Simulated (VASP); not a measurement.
# TiNCl (Pmmn) in VASP: further runs

TiNCl is run at these levels: LDA, BLYP+D3(BJ), PBEsol; tasks: single point, relaxation of cell and atoms.

All numbers are computed with VASP 6.6.1; they aren't measurements. Logs are shortened: lines on timing, memory, paths and dates and some standing lists are left out, and cuts for length are marked.

### 1 The cell of the first run

The structure is orthorhombic, space group Pmmn (No. 59). The conventional cell has a = 3.207 Å, b = 3.889 Å, c = 7.585 Å, α = 90.00°, β = 90.00°, γ = 90.00°. Within 2.6 Å of Ti (site symmetry mm2) lie 4 N at 1.97 to 1.98 Å and 2 Cl at 2.41 Å. N (site symmetry mm2) has 4 Ti at 1.97 to 1.98 Å and 4 N at 2.63 Å within 2.7 Å. Cl (site symmetry mm2) has 2 Ti at 2.41 Å and 5 N at 2.95 to 3.33 Å and 6 Cl at 3.21 to 3.52 Å within 3.6 Å.

### 2 Single point, LDA

File INCAR:

```
  ALGO = Normal
  EDIFF = 1E-6
  ENCUT = 520
  GGA = CA
  ISIF = 2
  ISMEAR = 0
  LASPH = True
  LCHARG = False
  LREAL = False
  LWAVE = False
  NBANDS = 33
  NELM = 80
  PREC = Accurate
  SIGMA = 0.01
```

File KPOINTS:

```
k-points
0
Gamma
  6 6 4
```

File POSCAR:

```
TiNCl
1.0
    3.2068994515      0.0000000000      0.0000000000
    0.0000000000      3.8891856223      0.0000000000
    0.0000000000      0.0000000000      7.5848303201
Ti N Cl
2 2 2
Direct
    0.0000000000      0.5000000000      0.0998022403
    0.5000000000      0.0000000000      0.9001977597
    0.5000000000      0.5000000000      0.9494136910
    0.0000000000      0.0000000000      0.0505863090
    0.5000000000      0.5000000000      0.3378226606
    0.0000000000      0.0000000000      0.6621773394
```

Potentials or basis: VASP PAW LDA potentials, release 64 (Ti_sv, N, Cl).

The run is started by

```sh
$ cat potpaw_LDA.64/Ti_sv/POTCAR potpaw_LDA.64/N/POTCAR potpaw_LDA.64/Cl/POTCAR > POTCAR
$ mpirun -np 1 vasp_std > vasp.out
```

OUTCAR:

```text
EDIFF = 1E-6
   ENCUT = 520
   GGA = CA
   ISIF = 2
   ISMEAR = 0
   LASPH = True
   LREAL = False
   NELM = 80
   PREC = Accurate

 ion  position               nearest neighbor table
   1  0.000  0.500  0.100-   3 1.97   3 1.97   4 1.98   4 1.98   5 2.41   5 2.41
   2  0.500  0.000  0.900-   4 1.97   4 1.97   3 1.98   3 1.98   6 2.41   6 2.41
   3  0.500  0.500  0.949-   1 1.97   1 1.97   2 1.98   2 1.98
   4  0.000  0.000  0.051-   2 1.97   2 1.97   1 1.98   1 1.98
   5  0.500  0.500  0.338-   1 2.41   1 2.41
   6  0.000  0.000  0.662-   2 2.41   2 2.41

  LATTYP: Found a simple orthorhombic cell.
 ALAT       =     3.2068994515
 B/A-ratio  =     1.2127557103
 C/A-ratio  =     2.3651600042

  Lattice vectors:

 A1 = (   3.2068994515,   0.0000000000,   0.0000000000)
 A2 = (   0.0000000000,   3.8891856223,   0.0000000000)
 A3 = (   0.0000000000,   0.0000000000,   7.5848303201)

Analysis of symmetry for initial positions (statically):
=====================================================================
 Subroutine PRICEL returns:
 Original cell was already a primitive cell.

 Routine SETGRP: Setting up the symmetry group for a
 simple orthorhombic supercell.

 Subroutine GETGRP returns: Found  8 space group operations
 (whereof  4 operations were pure point group operations)
 out of a pool of  8 trial point group operations.

The static configuration has the point symmetry C_2v.
 The point group associated with its full space group is D_2h.

Analysis of symmetry for dynamics (positions and initial velocities):
=====================================================================
 Subroutine PRICEL returns:
 Original cell was already a primitive cell.

 Routine SETGRP: Setting up the symmetry group for a
 simple orthorhombic supercell.

 Subroutine GETGRP returns: Found  8 space group operations
 (whereof  4 operations were pure point group operations)
 out of a pool of  8 trial point group operations.

The dynamic configuration has the point symmetry C_2v.
 The point group associated with its full space group is D_2h.

 Subroutine INISYM returns: Found  8 space group operations
 (whereof  4 operations are pure point group operations),
 and found     1 'primitive' translations

----------------------------------------------------------------------------------------

                                     Primitive cell

  volume of cell :      94.5997

  direct lattice vectors                    reciprocal lattice vectors
     3.206899451  0.000000000  0.000000000     0.311827675  0.000000000  0.000000000
     0.000000000  3.889185622  0.000000000     0.000000000  0.257123238  0.000000000
     0.000000000  0.000000000  7.584830320     0.000000000  0.000000000  0.131842106

  length of vectors
     3.206899451  3.889185622  7.584830320     0.311827675  0.257123238  0.131842106

  position of ions in fractional coordinates (direct lattice)
     0.000000000  0.500000000  0.099802240
     0.500000000  0.000000000  0.900197760
     0.500000000  0.500000000  0.949413691
     0.000000000  0.000000000  0.050586309
     0.500000000  0.500000000  0.337822661
     0.000000000  0.000000000  0.662177339

  ion indices of the primitive-cell ions
   primitive index   ion index
                 1           1
                 2           2
                 3           3
                 4           4
                 5           5
                 6           6

----------------------------------------------------------------------------------------

 KPOINTS: k-points

Automatic generation of k-mesh.
 Grid dimensions read from file:
 generate k-points for:    6    6    4

 Generating k-lattice:

  Cartesian coordinates                     Fractional coordinates (reciprocal lattice)
     0.051971279  0.000000000  0.000000000     0.166666667  0.000000000  0.000000000
     0.000000000  0.042853873  0.000000000     0.000000000  0.166666667  0.000000000
     0.000000000  0.000000000  0.032960526     0.000000000  0.000000000  0.250000000

  Length of vectors
     0.051971279  0.042853873  0.032960526

  Shift w.r.t. Gamma in fractional coordinates (k-lattice)
     0.000000000  0.000000000  0.000000000

 Subroutine IBZKPT returns following result:
 ===========================================

 Found     48 irreducible k-points:

 Following reciprocal coordinates:
            Coordinates               Weight
  0.000000  0.000000  0.000000      1.000000
  0.166667  0.000000  0.000000      2.000000
  0.333333  0.000000  0.000000      2.000000
  0.500000  0.000000  0.000000      1.000000
  0.000000  0.166667  0.000000      2.000000
  0.166667  0.166667  0.000000      4.000000
[... 16 lines left out ...]
  0.333333  0.166667  0.250000      8.000000
  0.500000  0.166667  0.250000      4.000000
 [... further k-points ...]
   k-points           NKPTS =     48   k-points in BZ     NKDIM =     48   number of bands    NBANDS=     33
   number of dos      NEDOS =    301   number of ions     NIONS =      6
   total plane-waves  NPLWV =  40320
   dimension x,y,z NGX =    24 NGY =   30 NGZ =   56
   dimension x,y,z NGXF=    48 NGYF=   60 NGZF=  112
   ions per type =               2   2   2
   NGX,Y,Z   is equivalent  to a cutoff of  12.44, 12.82, 12.27 a.u.
   NGXF,Y,Z  is equivalent  to a cutoff of  24.88, 25.65, 24.55 a.u.
 SYSTEM =  unknown system
   PREC   = accura    normal or accurate (medium, high low for compatibility)
   ISTART =      0    job   : 0-new  1-cont  2-samecut
   ICHARG =      2    charge: 1-file 2-atom 10-const
   ISPIN  =      1    spin polarized calculation?
   LNONCOLLINEAR =      F non collinear calculations
   LSORBIT =      F    spin-orbit coupling
   LASPH  =      T    aspherical Exc in radial PAW
   ENCUT  =  520.0 eV  38.22 Ry    6.18 a.u.   5.96  7.23 14.10*2*pi/ulx,y,z
   NELM   =     80;   NELMIN=  2; NELMDL= -5     # of ELM steps
   EDIFF  = 0.1E-05   stopping-criterion for ELM
   LREAL  =      F    real-space projection
   EDIFFG = 0.1E-04   stopping-criterion for IOM
   NSW    =      0    number of steps for IOM
   IBRION =     -1    ionic relax: 0-MD 1-quasi-New 2-CG
   NFREE  =      0    steps in history (QN), initial steepest desc. (CG)
   ISIF   =      2    stress and relaxation
   ISYM   =      2    0-nonsym 1-usesym 2-fastsym
   POTIM  = 0.5000    time-step for ionic-motion
   TEBEG  =    0.0;   TEEND  =   0.0 temperature during run
   PSTRESS=    0.0 pullay stress
   NELECT =      48.0000    total number of electrons
   NUPDOWN=      -1.0000    fix difference up-down
   EMIN   =  10.00;   EMAX   =-10.00  energy-range for DOS
   EFERMI =   0.00;   METHOD = LEGACY
   ISMEAR =     0;   SIGMA  =   0.01  broadening in eV -4-tet -1-fermi 0-gaus
   EFERMI_NEDOS =   21; number of points for ismear=-14 and -15
   IALGO  =     38    algorithm
   IMIX   =      4    mixing-type and parameters
     AMIX     =   0.40;   BMIX     =  1.00
     AMIX_MAG =   1.60;   BMIX_MAG =  1.00
  volume/ion in A,a.u.               =      15.77       106.40
  Fermi-wavevector in a.u.,A,eV,Ry     =   1.305746  2.467502 23.197551  1.704972
  Thomas-Fermi vector in A             =   2.436594
   LORBIT       =      0    0 simple, 1 ext, 2 COOP (PROOUT), +10 PAW based schemes
   GGA     = CA    functional components
   LHFCALC =     F    Hartree Fock is set to
   AEXX    =    0.0000 exact exchange contribution
   IVDW    =     0    specifies the selected vdW correction
   LEPSILON=     F    determine dielectric tensor
   LRPA    =     F    only Hartree local field effects (RPA)
 non-spin polarized calculation
 Gauss-broadening in eV      SIGMA  =   0.01
  energy-cutoff  :      520.00
  volume of cell :       94.60
 maximum number of plane-waves:      2580
 NGX is ok and might be reduce to    24
   NGX = 11   NGY = 15   NGZ = 29

 number of electron      48.0000005 magnetization

 Free energy of the ion-electron system (eV)
  ---------------------------------------------------
  ext. energy  EPLUGINS =         0.00000000
  ---------------------------------------------------
  free energy    TOTEN  =       -49.76970637 eV

  energy without entropy =      -49.76970637  energy(sigma->0) =      -49.76970637

 E-fermi :   4.4002     XC(G=0): -10.4857

 val. band max:        4.1895728741   @ k =   0.0000   0.0000   0.0000
 cond. band min:       4.6531079501   @ k =   0.0000   0.0000   0.0000
 fundamental gap:      0.4635350759
 Fermi energy:         4.4002280403

 k-point     1 :       0.0000    0.0000    0.0000
  band No.  band energies     occupation
      1     -52.3854      2.00000
      2     -52.2933      2.00000
      3     -29.1508      2.00000
      4     -29.1501      2.00000
      5     -29.0051      2.00000
      6     -28.9725      2.00000
[... 25 lines left out ...]
     32       8.8247      0.00000
     33       9.0361      0.00000

 k-point     2 :       0.1667    0.0000    0.0000
  band No.  band energies     occupation
      1     -52.3751      2.00000
      2     -52.2953      2.00000
      3     -29.1515      2.00000
      4     -29.1265      2.00000
      5     -29.0794      2.00000
      6     -28.9444      2.00000
[... 25 lines left out ...]
     32       8.6539      0.00000
     33       9.0245      0.00000

 k-point     3 :       0.3333    0.0000    0.0000
  band No.  band energies     occupation
      1     -52.3499      2.00000
      2     -52.3038      2.00000
      3     -29.1836      2.00000
      4     -29.1826      2.00000
      5     -29.0627      2.00000
      6     -28.9322      2.00000
[... 25 lines left out ...]
     32       8.5799      0.00000
     33       8.8307      0.00000

 k-point     4 :       0.5000    0.0000    0.0000
  band No.  band energies     occupation
      1     -52.3227      2.00000
      2     -52.3227      2.00000
      3     -29.2234      2.00000
      4     -29.2234      2.00000
      5     -28.9821      2.00000
      6     -28.9821      2.00000
[... 673 lines left out ...]
     32       8.9263      0.00000
     33       9.5415      0.00000

 k-point    23 :       0.3333    0.1667    0.2500
  band No.  band energies     occupation
      1     -52.3465      2.00000
      2     -52.3066      2.00000
      3     -29.1994      2.00000
      4     -29.1966      2.00000
      5     -29.0758      2.00000
      6     -28.9643      2.00000
[... 25 lines left out ...]
     32       8.5556      0.00000
     33       9.4907      0.00000

 k-point    24 :       0.5000    0.1667    0.2500
  band No.  band energies     occupation
      1     -52.3224      2.00000
      2     -52.3224      2.00000
      3     -29.2383      2.00000
      4     -29.2383      2.00000
      5     -29.0070      2.00000
      6     -29.0070      2.00000
[... 25 lines left out ...]
     32       8.2948      0.00000
     33       9.3952      0.00000

 [... further k-points ...]

------------------------ aborting loop because EDIFF is reached ----------------------------------------

  FORCE on cell =-STRESS in cart. coord.  units (eV):
  Direction    XX          YY          ZZ          XY          YZ          ZX
  --------------------------------------------------------------------------------------
  -------------------------------------------------------------------------------------
  Total        0.2699055      0.3189260      0.1340777      0.0000000      0.0000000      0.0000000
  in kB        4.5712228      5.4014532      2.2707912      0.0000000      0.0000000      0.0000000
  external PRESSURE =       4.0811557 kB  Pullay stress =       0.0000000 kB

 VOLUME and BASIS-vectors are now :
 -----------------------------------------------------------------------------
  energy-cutoff  :      520.00
  volume of cell :       94.60
      direct lattice vectors                 reciprocal lattice vectors
     3.206899451  0.000000000  0.000000000     0.311827675  0.000000000  0.000000000
     0.000000000  3.889185622  0.000000000     0.000000000  0.257123238  0.000000000
     0.000000000  0.000000000  7.584830320     0.000000000  0.000000000  0.131842106

 POSITION                                       TOTAL-FORCE (eV/Angst)
 -----------------------------------------------------------------------------------
      0.00000      1.94459      0.75698         0.000000      0.000000      0.071059
      1.60345      0.00000      6.82785         0.000000      0.000000     -0.071059
      1.60345      1.94459      7.20114         0.000000      0.000000     -0.045960
      0.00000      0.00000      0.38369         0.000000      0.000000      0.045960
      1.60345      1.94459      2.56233         0.000000      0.000000      0.011453
      0.00000      0.00000      5.02250         0.000000      0.000000     -0.011453
 -----------------------------------------------------------------------------------
    total drift:                                0.000000     -0.000000      0.000000

  FREE ENERGIE OF THE ION-ELECTRON SYSTEM (eV)
  ---------------------------------------------------
  free  energy   TOTEN  =       -49.7697063683 eV

  energy  without entropy=      -49.7697063683  energy(sigma->0) =      -49.76970637
```

Run time: 58 s. Hardware: 1 thread of Intel Xeon 6975P-C (Granite Rapids), shared host; peak memory 0.25 GiB.

Results:

| Property | Result |
| --- | --- |
| Free energy | -49.7697 eV |
| Pressure | 0.4 GPa |
| Largest force | 0.071 eV/Å |
| Band gap on the k mesh | 0.46 eV |

Forces in eV/Å, atoms in the order of the input:
```
Ti   0.000  0.000  0.071
Ti   0.000  0.000 -0.071
N    0.000  0.000 -0.046
N    0.000  0.000  0.046
Cl   0.000  0.000  0.011
Cl   0.000  0.000 -0.011
```

A k mesh can miss the band edges. As with any semilocal functional, this LDA gap is likely too small.

### 3 Single point, BLYP+D3(BJ)

This run uses another cell than the first one, of 16.09 Å³/atom.

File INCAR:

```
SYSTEM = TiNCl
PREC = Accurate
ENCUT = 520
EDIFF = 1E-6
ISMEAR = 0
SIGMA = 0.01
LREAL = .FALSE.
LASPH = .TRUE.
NELM = 100
ALGO = Normal
ISIF = 2
LWAVE = .FALSE.
LCHARG = .TRUE.
GGA = B5
ALDAX = 1.0
AGGAX = 1.0
AGGAC = 1.0
ALDAC = 0.0
IVDW = 12
VDW_S6 = 1.0
VDW_S8 = 2.6996
VDW_A1 = 0.4298
VDW_A2 = 4.2359
LELF = .TRUE.
LVHAR = .TRUE.
NBANDS = 33
```

File KPOINTS:

```
Automatic mesh
0
G
  6 6 4
  0 0 0
```

File POSCAR:

```
TiNCl
1.0
    3.2652269068      0.0000000000      0.0000000000
    0.0000000000      3.9225964784      0.0000000000
    0.0000000000      0.0000000000      7.5358291415
Ti N Cl
2 2 2
Direct
    0.0000000000      0.5000000000      0.1035161644
    0.5000000000      0.0000000000      0.8964838356
    0.5000000000      0.5000000000      0.9487896273
    0.0000000000      0.0000000000      0.0512103727
    0.5000000000      0.5000000000      0.3464070877
    0.0000000000      0.0000000000      0.6535929123
```

Potentials or basis: VASP PAW PBE potentials, release 64 (Ti_sv, N, Cl).

The run is started by

```sh
$ cat potpaw_PBE.64/Ti_sv/POTCAR potpaw_PBE.64/N/POTCAR potpaw_PBE.64/Cl/POTCAR > POTCAR
$ mpirun -np 1 vasp_std > vasp.out
```

Wall time 82 s (1 thread of Intel Xeon 6975P-C (Granite Rapids), shared host); peak memory 0.28 GiB.

The run converged. Its results:

* Free energy: -45.9313 eV
* Pressure: 0.2 GPa
* Largest force: 0.073 eV/Å
* Band gap on the k mesh: 0.66 eV
* Dispersion energy per atom: -0.609 eV

Forces in eV/Å, atoms in the order of the input:
```
Ti   0.000  0.000  0.073
Ti   0.000  0.000 -0.073
N    0.000  0.000 -0.031
N    0.000  0.000  0.031
Cl   0.000  0.000 -0.003
Cl   0.000  0.000  0.003
```

Stress tensor (GPa, compression positive):
```
0.18 0.00 0.00
0.00 0.34 0.00
0.00 0.00 0.01
```

Levels at points of the mesh, in eV from the valence-band top:
```csv
k point,band 20,band 21,band 22,band 23,band 24,band 25,band 26,band 27,band 28,band 29
"(0.00, 0.00, 0.00)",-2.05,-1.94,-1.63,-0.77,0.00,0.66,1.70,2.19,2.28,2.29
"(0.50, 0.00, 0.00)",-2.81,-1.69,-1.69,-1.18,-1.18,1.96,1.96,2.13,2.13,2.32
"(0.00, 0.50, 0.00)",-2.52,-2.24,-2.24,-1.67,-1.67,1.43,1.43,2.26,2.26,3.14
"(0.50, 0.50, 0.00)",-3.03,-2.28,-2.28,-2.19,-2.19,1.94,1.94,2.16,2.16,3.03
"(0.00, 0.00, 0.50)",-2.15,-1.98,-1.64,-1.00,0.00,0.66,1.69,2.05,2.27,2.28
"(0.50, 0.00, 0.50)",-2.98,-1.69,-1.69,-1.22,-1.22,1.91,1.91,2.10,2.10,2.34
"(0.00, 0.50, 0.50)",-3.71,-1.66,-1.66,-1.35,-1.35,1.44,1.44,2.24,2.24,3.03
"(0.50, 0.50, 0.50)",-3.21,-2.36,-2.36,-1.94,-1.94,1.97,1.97,2.11,2.11,2.95
```

Caveat: the PAW data sets were made with another functional, which shifts forces and pressure a little.

### 4 Single point, PBEsol

This run uses another cell than the first one, of 17.53 Å³/atom.

File INCAR:

```
SYSTEM = TiNCl
ALGO = Normal ; EDIFF = 1E-7
ENCUT = 520 ; GGA = PS
ISIF = 2 ; ISMEAR = 0
LASPH = .True. ; LCHARG = .False.
LREAL = .False. ; LWAVE = .False.
NBANDS = 33 ; NELM = 100
PREC = Accurate ; SIGMA = 0.01
```

File KPOINTS:

```
k-points
0
Gamma
  6 6 4
  0 0 0
```

File POSCAR:

```
TiNCl
1.0
    3.2345118942      0.0000000000      0.0000000000
    0.0000000000      3.9229913957      0.0000000000
    0.0000000000      0.0000000000      8.2869306843
Ti N Cl
2 2 2
Direct
    0.0000000000      0.5000000000      0.0918562264
    0.5000000000      0.0000000000      0.9081437736
    0.5000000000      0.5000000000      0.9535896620
    0.0000000000      0.0000000000      0.0464103380
    0.5000000000      0.5000000000      0.3117312628
    0.0000000000      0.0000000000      0.6882687372
```

The run is started by

```sh
$ cat potpaw_PBE.64/Ti_sv/POTCAR potpaw_PBE.64/N/POTCAR potpaw_PBE.64/Cl/POTCAR > POTCAR
$ mpirun -np 1 vasp_std > vasp.out
```

Run time: 80 s. Hardware: 1 thread of Intel Xeon 6975P-C (Granite Rapids), shared host; peak memory 0.29 GiB.

The run converged. Its results:

| Item | Value |
| --- | --- |
| Free energy | -47.6537 eV |
| Pressure | 0.1 GPa |
| Largest force | 0.040 eV/Å |
| Band gap on the k mesh | 0.51 eV |

Forces in eV/Å, atoms in the order of the input:
```
Ti   0.000  0.000  0.040
Ti   0.000  0.000 -0.040
N    0.000  0.000 -0.022
N    0.000  0.000  0.022
Cl   0.000  0.000  0.003
Cl   0.000  0.000 -0.003
```

Stress tensor (GPa, compression positive):
```
0.13 0.00 0.00
0.00 0.19 0.00
0.00 0.00 0.07
```

Levels at points of the mesh, in eV from the valence-band top:
```tsv
k point	band 21	band 22	band 23	band 24	band 25	band 26	band 27	band 28
(0.00, 0.00, 0.00)	-1.93	-1.81	-0.88	0.00	0.51	1.76	2.09	2.30
(0.50, 0.00, 0.00)	-1.71	-1.71	-1.30	-1.30	1.99	1.99	2.07	2.07
(0.00, 0.50, 0.00)	-2.12	-2.12	-1.66	-1.66	1.46	1.46	2.29	2.29
(0.50, 0.50, 0.00)	-2.44	-2.44	-2.18	-2.18	1.98	1.98	2.21	2.21
(0.00, 0.00, 0.50)	-2.31	-1.75	-0.94	0.00	0.51	1.76	2.03	2.28
(0.50, 0.00, 0.50)	-1.71	-1.71	-1.32	-1.32	1.96	1.96	2.06	2.06
(0.00, 0.50, 0.50)	-1.74	-1.74	-1.65	-1.65	1.46	1.46	2.29	2.29
(0.50, 0.50, 0.50)	-2.47	-2.47	-2.11	-2.11	2.00	2.00	2.19	2.19
```

Caveat: the PAW data sets were made with another functional, which shifts forces and pressure a little; this functional lacks dispersion, which binds the layers, so the pressure and a relaxed spacing across them are unreliable.

(Continued in part 2 of 2.)
